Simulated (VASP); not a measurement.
# Lattice of LaNi2P2, functional by functional, part 3 of 3

Aim: relax LaNi2P2 at several levels of theory and compare the cells. The starting structure is a computed structure from the Materials Project. The first relaxation on each setting starts from this cell expanded by 3 % in volume.

VASP 6.6.1.

Results so far: PBEsol 14.91 Å³ an atom; LDA 14.58 Å³ an atom; PBE 15.51 Å³ an atom; PBEsol + D3(BJ) 14.36 Å³ an atom; r2SCAN 15.40 Å³ an atom.

## Step 7: Relaxation with r2SCAN + rVV10 (continued)

Level of this step: r2SCAN with rVV10, spin-polarised from an antiferromagnetic start; plane waves and PAW (La, Ni, P) (VASP).

Parts of OUTCAR (step 7):

```text
  Total        0.0147092      0.0147092     -0.0000346      0.0000000     -0.0000000      0.0000000
  in kB        0.3092648      0.3092648     -0.0007274      0.0000000     -0.0000000      0.0000000
  external PRESSURE =       0.2059341 kB  Pullay stress =       0.0000000 kB

 POSITION                                       TOTAL-FORCE (eV/Angst)
 -----------------------------------------------------------------------------------
     -3.98616      0.00000     -0.00000        -0.000000      0.000000      0.000000
     -1.99308      0.00000     -2.39789        -0.000000      0.000000      0.000000
      0.00000      1.99308     -2.39789         0.000000     -0.000000      0.000000
     -1.99308      1.99308     -1.27866        -0.000000      0.000000      0.005837
      0.00000     -0.00000     -3.51712        -0.000000      0.000000     -0.005837
 -----------------------------------------------------------------------------------
    total drift:                                0.000000     -0.000000      0.000001

  FREE ENERGIE OF THE ION-ELECTRON SYSTEM (eV)
  ---------------------------------------------------
  free  energy   TOTEN  =       -76.1548804791 eV

  energy  without entropy=      -76.1532692691  energy(sigma->0) =      -76.15434341

[... 3 parts as in an earlier step ...]

[... 2 further parts left out ...]
[key lines of the parts left out:]
E-fermi :  10.5267
```

With r2SCAN + rVV10 the relaxed cell holds 15.241 Å³ an atom, -0.99 % against the starting cell, with a = 3.986 Å and c = 9.592 Å. That is +2.22 % from PBEsol.

## Step 8: Relaxation with optB86b-vdW

optB86b-vdW pairs nonlocal correlation with a less repulsive exchange of B86b form. This run starts from the cell of an earlier relaxation, which isn't shown; the restart sets up the plane waves anew.

Input file INCAR:

```
SYSTEM = LaNi2P2
PREC = Accurate
ENCUT = 450
EDIFF = 1E-06
NELM = 150
ISMEAR = 1
SIGMA = 0.15
LREAL = .FALSE.
ALGO = Normal
GGA = MK
AGGAC = 0
LUSE_VDW = .TRUE.
PARAM1 = 0.1234
PARAM2 = 1
LASPH = .TRUE.
NBANDS = 29
ISPIN = 2
MAGMOM = 0 1 -1 0 0
LMAXMIX = 6
AMIX = 0.2
BMIX = 1E-04
AMIX_MAG = 0.8
BMIX_MAG = 1E-04
LORBIT = 11
LWAVE = .FALSE.
LCHARG = .FALSE.
KPAR = 8
IBRION = 2
NSW = 50
ISIF = 3
EDIFFG = -0.006
```

Input file POSCAR:

```
LaNi2P2
1.0
   -3.9995767411      0.0000000000      0.0000000000
    0.0000000000      3.9995767411      0.0000000000
    1.9997883706     -1.9997883706     -4.7870406376
La Ni P
1 2 2
Direct
    0.0000000000      0.0000000000      0.0000000000
    0.7500000000      0.2500000000      0.5000000000
    0.2500000000      0.7500000000      0.5000000000
    0.6309036759      0.6309036759      0.2618073517
    0.3690963241      0.3690963241      0.7381926483
```

Input file KPOINTS:

```
Automatic mesh
0
Gamma
8 8 8
0 0 0
```

The projector-augmented-wave data sets are La, Ni and P (PBE family, release 64).

The run is started by

```console
$ mpirun -np 8 vasp_std
```

The log of the run:

```text
[banner, memory and clock lines left out]
running    8 mpi-ranks, on    1 nodes
[...]
[... a notice as in an earlier step ...]

 [... a notice as in an earlier step ...]

 [... a notice as in an earlier step ...]

 LDA part: xc-table for (Slater+PW92), standard interpolation
 POSCAR, INCAR and KPOINTS ok, starting setup
[...]
entering main loop
       N       E                     dE             d eps       ncg     rms          rms(c)
DAV:   1     0.295935072948E+03    0.29594E+03   -0.14730E+04  7308   0.181E+03
DAV:   2     0.201142656063E+02   -0.27582E+03   -0.25637E+03  7252   0.311E+02
DAV:   3    -0.218168457181E+02   -0.41931E+02   -0.39127E+02  8982   0.134E+02
DAV:   4    -0.255928494778E+02   -0.37760E+01   -0.36382E+01 12376   0.408E+01
[...]
DAV:  16    -0.219778662376E+02   -0.25179E-06   -0.14959E-05 10585   0.308E-02    0.109E-02
DAV:  17    -0.219778672296E+02   -0.99204E-06   -0.16492E-05 11227   0.347E-02    0.738E-03
DAV:  18    -0.219778662529E+02    0.97668E-06   -0.18244E-06  6879   0.155E-02
   1 F= -.21977866E+02 E0= -.21977192E+02  d E =-.219779E+02  mag=     0.0000
[...]
reached required accuracy - stopping structural energy minimisation
```

It took 71 s on 8 MPI ranks of Intel Xeon Platinum 8488C (Sapphire Rapids), shared host; peak memory 4.4 GiB.

From OUTCAR (step 8):

```text
  Total       -0.0008342     -0.0008342      0.0031763      0.0000000      0.0000000     -0.0000000
  in kB       -0.0174539     -0.0174539      0.0664558      0.0000000      0.0000000     -0.0000000
  external PRESSURE =       0.0105160 kB  Pullay stress =       0.0000000 kB

 POSITION                                       TOTAL-FORCE (eV/Angst)
 -----------------------------------------------------------------------------------
      0.00000      0.00000      0.00000        -0.000000     -0.000000      0.000000
     -1.99979     -0.00000     -2.39352         0.000000      0.000000      0.000000
      0.00000      1.99979     -2.39352        -0.000000     -0.000000      0.000000
     -1.99979      1.99979     -1.25328        -0.000000      0.000000      0.002260
      0.00000     -0.00000     -3.53376         0.000000     -0.000000     -0.002260
 -----------------------------------------------------------------------------------
    total drift:                                0.000000     -0.000000      0.000000

  FREE ENERGIE OF THE ION-ELECTRON SYSTEM (eV)
  ---------------------------------------------------
  free  energy   TOTEN  =       -21.9778662529 eV

  energy  without entropy=      -21.9758437616  energy(sigma->0) =      -21.97719209

 magnetization (x)
# of ion       s       p       d       f       tot
--------------------------------------------------
    1        0.000   0.000   0.000   0.000   0.000
    2        0.000   0.000   0.000   0.000   0.000
    3       -0.000  -0.000  -0.000   0.000  -0.000
    4        0.000   0.000   0.000   0.000   0.000
    5        0.000   0.000   0.000   0.000   0.000
--------------------------------------------------
tot          0.000   0.000   0.000   0.000   0.000

[... 2 parts as in an earlier step ...]

[... 2 further parts left out ...]
[key lines of the parts left out:]
E-fermi :  10.3855
```

With optB86b-vdW the relaxed cell holds 15.315 Å³ an atom, -0.51 % against the starting cell, with a = 4.000 Å and c = 9.574 Å. That is +2.72 % from PBEsol.

## Step 9: The runs compared

| level | volume (Å³/atom) | against the starting cell (%) | a (Å) | c (Å) | pressure left (GPa) | core minutes |
| --- | --- | --- | --- | --- | --- | --- |
| PBEsol | 14.91 | -3.14 | 3.9635 | 9.4914 | 0.01 | 40.7 |
| LDA | 14.584 | -5.26 | 3.9368 | 9.41 | -0.01 | 44.7 |
| PBE | 15.508 | 0.74 | 4.0118 | 9.6354 | -0.02 | 44.1 |
| PBEsol + D3(BJ) | 14.363 | -6.7 | 3.9232 | 9.3318 | 0.03 | 54.9 |
| r2SCAN | 15.397 | 0.02 | 3.9926 | 9.6589 | -0.02 | 174.0 |
| r2SCAN + rVV10 | 15.241 | -0.99 | 3.9862 | 9.5916 | 0.02 | 188.0 |
| optB86b-vdW | 15.315 | -0.51 | 3.9996 | 9.5741 | 0.0 | 80.8 |

Core minutes are wall time times ranks, summed over the relaxations behind a row (those for a bulk modulus apart), on shared hosts.

## Step 10: Results

```json
{
  "volume, PBEsol": "14.91 Å³/atom",
  "volume, LDA": "14.58 Å³/atom",
  "volume, PBE": "15.51 Å³/atom",
  "volume, PBEsol + D3(BJ)": "14.36 Å³/atom",
  "volume, r2SCAN": "15.40 Å³/atom",
  "volume, r2SCAN + rVV10": "15.24 Å³/atom",
  "volume, optB86b-vdW": "15.32 Å³/atom"
}
```

What this shows: Across 7 levels the volume of LaNi2P2 spans 8.0 %, from 14.36 Å³ an atom (PBEsol + D3(BJ)) to 15.51 Å³ (PBE). Adding D3(BJ) to PBEsol changes the volume by -3.7 %. Adding rVV10 to r2SCAN changes the volume by -1.0 %. All runs keep the symmetry of the start, so they can't find a distortion of lower symmetry. Further runs on this material are not shown.

[Lines on the potential files, build, host, timing and source positions are cut from VASP's logs without a mark.]

[Logs are printed without paths, hosts, clocks, repeated set-up lines and the standing remarks that a program may print on its own settings, such as how far it seeks lower states.]

[Hosts, paths, dates, database ids (printed as entryN), source tags and the programs' standing remarks are cut or masked in the printed files.]
